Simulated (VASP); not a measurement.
# RbMnSe2 (I-4m2) in VASP: further runs

Runs on RbMnSe2. Level: PBEsol. Tasks: single point.

Everything below comes from runs of VASP 6.6.1. Logs are shortened: lines on timing, memory, paths and dates and some standing lists are left out, and cuts for length are marked.

## (1) The cell of the first run

It takes space group I-4m2 (No. 119, tetragonal). The conventional cell has a = 3.904 Å, b = 3.904 Å, c = 13.646 Å, α = 90.00°, β = 90.00°, γ = 90.00°. Within 4.5 Å of Rb (site symmetry -4m2) lie 8 Se at 3.46 Å and 4 Rb at 3.90 Å and 4 Mn at 3.93 Å. Mn (site symmetry -4m2) has 4 Se at 2.36 Å within 3.1 Å. Within 3.1 Å of Se (site symmetry 2mm) lie 2 Mn at 2.36 Å.

## (2) Single point, PBEsol (26.00 Å³/atom)

INCAR

```
PREC = Accurate ; ENCUT = 520
EDIFF = 1E-7 ; ISMEAR = -1
SIGMA = 0.05 ; LREAL = False
LASPH = True ; NELM = 60
ALGO = Normal ; ISIF = 2
LWAVE = False ; LCHARG = False
GGA = PS ; NBANDS = 25
```

KPOINTS

```
Automatic mesh
0
Gamma
  10 10 10
```

POSCAR

```
RbMnSe2
1.0
   -1.9520158174      1.9520158174      6.8231868582
    1.9520158174     -1.9520158174      6.8231868582
    1.9520158174      1.9520158174     -6.8231868582
Rb Mn Se
1 1 2
Direct
    0.0000000000      0.0000000000      0.0000000000
    0.2500000000      0.7500000000      0.5000000000
    0.6525790000      0.6525790000      0.0000000000
    0.3474210000      0.3474210000      0.0000000000
```

Potentials or basis: VASP PAW PBE potentials, release 64 (Rb_sv, Mn_pv, Se).

Launch:

```
$ cat potpaw_PBE.64/Rb_sv/POTCAR potpaw_PBE.64/Mn_pv/POTCAR potpaw_PBE.64/Se/POTCAR > POTCAR
$ mpirun -np 1 vasp_std > vasp.out
```

OUTCAR:

```text
PREC = Accurate
   ENCUT = 520
   EDIFF = 1E-7
   ISMEAR = -1
   LREAL = False
   LASPH = True
   NELM = 60
   ISIF = 2
   GGA = PS

 ion  position               nearest neighbor table
   1  0.000  0.000  0.000-   3 3.46   3 3.46   3 3.46   4 3.46   3 3.46   4 3.46   4 3.46   4 3.46
                             2 3.93   2 3.93   2 3.93   2 3.93
   2  0.250  0.750  0.500-   4 2.36   3 2.36   4 2.36   3 2.36   1 3.93   1 3.93   1 3.93   1 3.93

   3  0.653  0.653  0.000-   2 2.36   2 2.36   1 3.46   1 3.46   1 3.46   1 3.46
   4  0.347  0.347  0.000-   2 2.36   2 2.36   1 3.46   1 3.46   1 3.46   1 3.46

  LATTYP: Found a body centered tetragonal cell.
 ALAT       =     3.9040316348
 C/A-ratio  =     3.4954567465

  Lattice vectors:

 A1 = (  -1.9520158174,   1.9520158174,   6.8231868582)
 A2 = (   1.9520158174,  -1.9520158174,   6.8231868582)
 A3 = (   1.9520158174,   1.9520158174,  -6.8231868582)

Analysis of symmetry for initial positions (statically):
=====================================================================
 Subroutine PRICEL returns:
 Original cell was already a primitive cell.

 Routine SETGRP: Setting up the symmetry group for a
 body centered tetragonal supercell.

 Subroutine GETGRP returns: Found  8 space group operations
 (whereof  8 operations were pure point group operations)
 out of a pool of 16 trial point group operations.

The static configuration has the point symmetry D_2d.

Analysis of symmetry for dynamics (positions and initial velocities):
=====================================================================
 Subroutine PRICEL returns:
 Original cell was already a primitive cell.

 Routine SETGRP: Setting up the symmetry group for a
 body centered tetragonal supercell.

 Subroutine GETGRP returns: Found  8 space group operations
 (whereof  8 operations were pure point group operations)
 out of a pool of 16 trial point group operations.

The dynamic configuration has the point symmetry D_2d.

 Subroutine INISYM returns: Found  8 space group operations
 (whereof  8 operations are pure point group operations),
 and found     1 'primitive' translations

----------------------------------------------------------------------------------------

                                     Primitive cell

  volume of cell :     103.9954

  direct lattice vectors                    reciprocal lattice vectors
    -1.952015817  1.952015817  6.823186858     0.000000000  0.256145465  0.073279541
     1.952015817 -1.952015817  6.823186858     0.256145465  0.000000000  0.073279541
     1.952015817  1.952015817 -6.823186858     0.256145465  0.256145465  0.000000000

  length of vectors
     7.360476235  7.360476235  7.360476235     0.266421453  0.266421453  0.362244391

  position of ions in fractional coordinates (direct lattice)
     0.000000000  0.000000000  0.000000000
     0.250000000  0.750000000  0.500000000
     0.652579000  0.652579000  0.000000000
     0.347421000  0.347421000  0.000000000

  ion indices of the primitive-cell ions
   primitive index   ion index
                 1           1
                 2           2
                 3           3
                 4           4

----------------------------------------------------------------------------------------

 KPOINTS: Automatic mesh

Automatic generation of k-mesh.
 Grid dimensions read from file:
 generate k-points for:   10   10   10

 Generating k-lattice:

  Cartesian coordinates                     Fractional coordinates (reciprocal lattice)
     0.000000000  0.025614547  0.007327954     0.100000000  0.000000000  0.000000000
     0.025614547  0.000000000  0.007327954     0.000000000  0.100000000  0.000000000
     0.025614547  0.025614547  0.000000000     0.000000000  0.000000000  0.100000000

  Length of vectors
     0.026642145  0.026642145  0.036224439

  Shift w.r.t. Gamma in fractional coordinates (k-lattice)
     0.000000000  0.000000000  0.000000000

 Subroutine IBZKPT returns following result:
 ===========================================

 Found    102 irreducible k-points:

 Following reciprocal coordinates:
            Coordinates               Weight
  0.000000  0.000000  0.000000      1.000000
  0.100000  0.000000 -0.000000      8.000000
  0.200000  0.000000 -0.000000      8.000000
  0.300000  0.000000 -0.000000      8.000000
  0.400000  0.000000  0.000000      8.000000
  0.500000  0.000000  0.000000      4.000000
[... 16 lines left out ...]
  0.300000  0.300000 -0.000000      8.000000
  0.400000  0.300000 -0.000000     16.000000
 [... further k-points ...]
   k-points           NKPTS =    102   k-points in BZ     NKDIM =    102   number of bands    NBANDS=     25
   number of dos      NEDOS =    301   number of ions     NIONS =      4
   total plane-waves  NPLWV = 175616
   dimension x,y,z NGX =    56 NGY =   56 NGZ =   56
   dimension x,y,z NGXF=   112 NGYF=  112 NGZF=  112
   ions per type =               1   1   2
   NGX,Y,Z   is equivalent  to a cutoff of  12.65, 12.65, 12.65 a.u.
   NGXF,Y,Z  is equivalent  to a cutoff of  25.30, 25.30, 25.30 a.u.
 SYSTEM =  unknown system
   PREC   = accura    normal or accurate (medium, high low for compatibility)
   ISTART =      0    job   : 0-new  1-cont  2-samecut
   ICHARG =      2    charge: 1-file 2-atom 10-const
   ISPIN  =      1    spin polarized calculation?
   LNONCOLLINEAR =      F non collinear calculations
   LSORBIT =      F    spin-orbit coupling
   LASPH  =      T    aspherical Exc in radial PAW
   ENCUT  =  520.0 eV  38.22 Ry    6.18 a.u.  13.69 13.69 13.69*2*pi/ulx,y,z
   NELM   =     60;   NELMIN=  2; NELMDL= -5     # of ELM steps
   EDIFF  = 0.1E-06   stopping-criterion for ELM
   LREAL  =      F    real-space projection
   EDIFFG = 0.1E-05   stopping-criterion for IOM
   NSW    =      0    number of steps for IOM
   IBRION =     -1    ionic relax: 0-MD 1-quasi-New 2-CG
   NFREE  =      0    steps in history (QN), initial steepest desc. (CG)
   ISIF   =      2    stress and relaxation
   ISYM   =      2    0-nonsym 1-usesym 2-fastsym
   POTIM  = 0.5000    time-step for ionic-motion
   TEBEG  =    0.0;   TEEND  =   0.0 temperature during run
   PSTRESS=    0.0 pullay stress
   NELECT =      34.0000    total number of electrons
   NUPDOWN=      -1.0000    fix difference up-down
   EMIN   =  10.00;   EMAX   =-10.00  energy-range for DOS
   EFERMI =   0.00;   METHOD = LEGACY
   ISMEAR =    -1;   SIGMA  =   0.05  broadening in eV -4-tet -1-fermi 0-gaus
   EFERMI_NEDOS =   21; number of points for ismear=-14 and -15
   IALGO  =     38    algorithm
   IMIX   =      4    mixing-type and parameters
     AMIX     =   0.40;   BMIX     =  1.00
     AMIX_MAG =   1.60;   BMIX_MAG =  1.00
  volume/ion in A,a.u.               =      26.00       175.45
  Fermi-wavevector in a.u.,A,eV,Ry     =   1.127794  2.131222 17.305517  1.271920
  Thomas-Fermi vector in A             =   2.264482
   LORBIT       =      0    0 simple, 1 ext, 2 COOP (PROOUT), +10 PAW based schemes
   GGA     = PS    functional components
   LHFCALC =     F    Hartree Fock is set to
   AEXX    =    0.0000 exact exchange contribution
   IVDW    =     0    specifies the selected vdW correction
   LEPSILON=     F    determine dielectric tensor
   LRPA    =     F    only Hartree local field effects (RPA)
 non-spin polarized calculation
  energy-cutoff  :      520.00
  volume of cell :      104.00
 maximum number of plane-waves:      2823
   NGX = 27   NGY = 27   NGZ = 27

 number of electron      33.9999992 magnetization

 Free energy of the ion-electron system (eV)
  ---------------------------------------------------
  ext. energy  EPLUGINS =         0.00000000
  ---------------------------------------------------
  free energy    TOTEN  =       -20.06707741 eV

  energy without entropy =      -20.02197145  energy(sigma->0) =      -20.04452443

 E-fermi :   2.9406     XC(G=0):  -9.2974

 val. band max:        2.9258465531   @ k =   0.3000   0.3000   0.1000
 cond. band min:       2.9422624445   @ k =   0.3000   0.3000  -0.0000
 fundamental gap:      0.0164158914
 Fermi energy:         2.9405509387

 k-point     1 :       0.0000    0.0000    0.0000
  band No.  band energies     occupation
      1     -44.8996      2.00000
      2     -44.8996      2.00000
      3     -44.6781      2.00000
      4     -24.1680      2.00000
      5     -10.4924      2.00000
      6     -10.0228      2.00000
[... 17 lines left out ...]
     24       7.7927      0.00000
     25       8.9423      0.00000

 k-point     2 :       0.1000    0.0000   -0.0000
  band No.  band energies     occupation
      1     -44.8999      2.00000
      2     -44.8995      2.00000
      3     -44.6780      2.00000
      4     -24.1641      2.00000
      5     -10.4714      2.00000
      6      -9.9905      2.00000
[... 17 lines left out ...]
     24       8.0665      0.00000
     25       9.2048      0.00000

 k-point     3 :       0.2000    0.0000   -0.0000
  band No.  band energies     occupation
      1     -44.9008      2.00000
      2     -44.8995      2.00000
      3     -44.6779      2.00000
      4     -24.1540      2.00000
      5     -10.4080      2.00000
      6      -9.9175      2.00000
[... 17 lines left out ...]
     24       8.4606      0.00000
     25      10.0039      0.00000

 k-point     4 :       0.3000    0.0000   -0.0000
  band No.  band energies     occupation
      1     -44.9019      2.00000
      2     -44.8994      2.00000
      3     -44.6778      2.00000
      4     -24.1415      2.00000
      5     -10.3109      2.00000
      6      -9.8560      2.00000
[... 17 lines left out ...]
     24       9.0843      0.00000
     25       9.8462      0.00000
[... 477 lines left out ...]
 k-point    22 :      -0.2000    0.2000    0.0000
  band No.  band energies     occupation
      1     -44.9007      2.00000
      2     -44.9007      2.00000
      3     -44.6778      2.00000
      4     -24.1405      2.00000
      5     -10.2984      2.00000
      6      -9.8253      2.00000
[... 17 lines left out ...]
     24       9.0443      0.00000
     25       9.1434      0.00000

 k-point    23 :       0.3000    0.3000   -0.0000
  band No.  band energies     occupation
      1     -44.9017      2.00000
      2     -44.9017      2.00000
      3     -44.6776      2.00000
      4     -24.1163      2.00000
      5     -10.0047      2.00000
      6      -9.7648      2.00000
[... 17 lines left out ...]
     24       8.8181      0.00000
     25       9.5205      0.00000

 k-point    24 :       0.4000    0.3000   -0.0000
  band No.  band energies     occupation
      1     -44.9026      2.00000
      2     -44.9017      2.00000
      3     -44.6775      2.00000
      4     -24.1066      2.00000
      5      -9.8730      2.00000
      6      -9.7255      2.00000
[... 17 lines left out ...]
     24       9.0378      0.00000
     25       9.5320      0.00000

 [... further k-points ...]

------------------------ aborting loop because EDIFF is reached ----------------------------------------

  FORCE on cell =-STRESS in cart. coord.  units (eV):
  Direction    XX          YY          ZZ          XY          YZ          ZX
  --------------------------------------------------------------------------------------
  -------------------------------------------------------------------------------------
  Total       -2.5814010     -2.5814010     -3.3913953      0.0000000      0.0000000     -0.0000000
  in kB      -39.7696840    -39.7696840    -52.2486503      0.0000000      0.0000000     -0.0000000
  external PRESSURE =     -43.9293394 kB  Pullay stress =       0.0000000 kB

 VOLUME and BASIS-vectors are now :
 -----------------------------------------------------------------------------
  energy-cutoff  :      520.00
  volume of cell :      104.00
      direct lattice vectors                 reciprocal lattice vectors
    -1.952015817  1.952015817  6.823186858     0.000000000  0.256145465  0.073279541
     1.952015817 -1.952015817  6.823186858     0.256145465  0.000000000  0.073279541
     1.952015817  1.952015817 -6.823186858     0.256145465  0.256145465  0.000000000

 POSITION                                       TOTAL-FORCE (eV/Angst)
 -----------------------------------------------------------------------------------
      0.00000      0.00000      0.00000        -0.000000      0.000000      0.000000
      1.95202     -0.00000      3.41159        -0.000000      0.000000      0.000000
      0.00000      0.00000      8.90534         0.000000     -0.000000      1.310584
      0.00000      0.00000      4.74104         0.000000     -0.000000     -1.310584
 -----------------------------------------------------------------------------------
    total drift:                               -0.000000      0.000000      0.000000

  FREE ENERGIE OF THE ION-ELECTRON SYSTEM (eV)
  ---------------------------------------------------
  free  energy   TOTEN  =       -20.0670774066 eV

  energy  without entropy=      -20.0219714524  energy(sigma->0) =      -20.04452443
```

It took 6.2 min on 1 thread of Intel Xeon 6975P-C (Granite Rapids), shared host; peak memory 0.61 GiB.

What came out:

| Property | Result |
| --- | --- |
| Free energy | -20.0671 eV |
| Pressure | -4.4 GPa |
| Largest force | 1.311 eV/Å |
| Band gap on the k mesh | zero (bands 17 and 18 overlap by 0.65 eV) |

Forces in eV/Å, atoms in the order of the input:
```
Rb   0.000  0.000  0.000
Mn   0.000  0.000  0.000
Se   0.000  0.000  1.311
Se   0.000  0.000 -1.311
```

Levels at points of the mesh, in eV from the Fermi level:
```tsv
k point	band 15	band 16	band 17	band 18	band 19	band 20
(0.00, 0.00, 0.00)	-1.54	-0.60	-0.45	1.51	1.72	1.72
(0.50, 0.00, 0.00)	-1.90	-0.53	0.30	0.50	0.77	1.14
(0.50, 0.50, 0.00)	-2.15	-0.73	-0.62	-0.30	-0.26	0.26
(0.50, 0.50, 0.50)	-1.49	-0.60	-0.24	0.29	1.69	1.69
```

Caveat: the cell stands under tension; the PAW data sets were made with another functional, which shifts forces and pressure a little; the run has no spin polarisation; semilocal functionals often make such compounds metallic where correlation or magnetic order opens a gap, which also shifts bond lengths.

(Continued in part 2 of 2.)
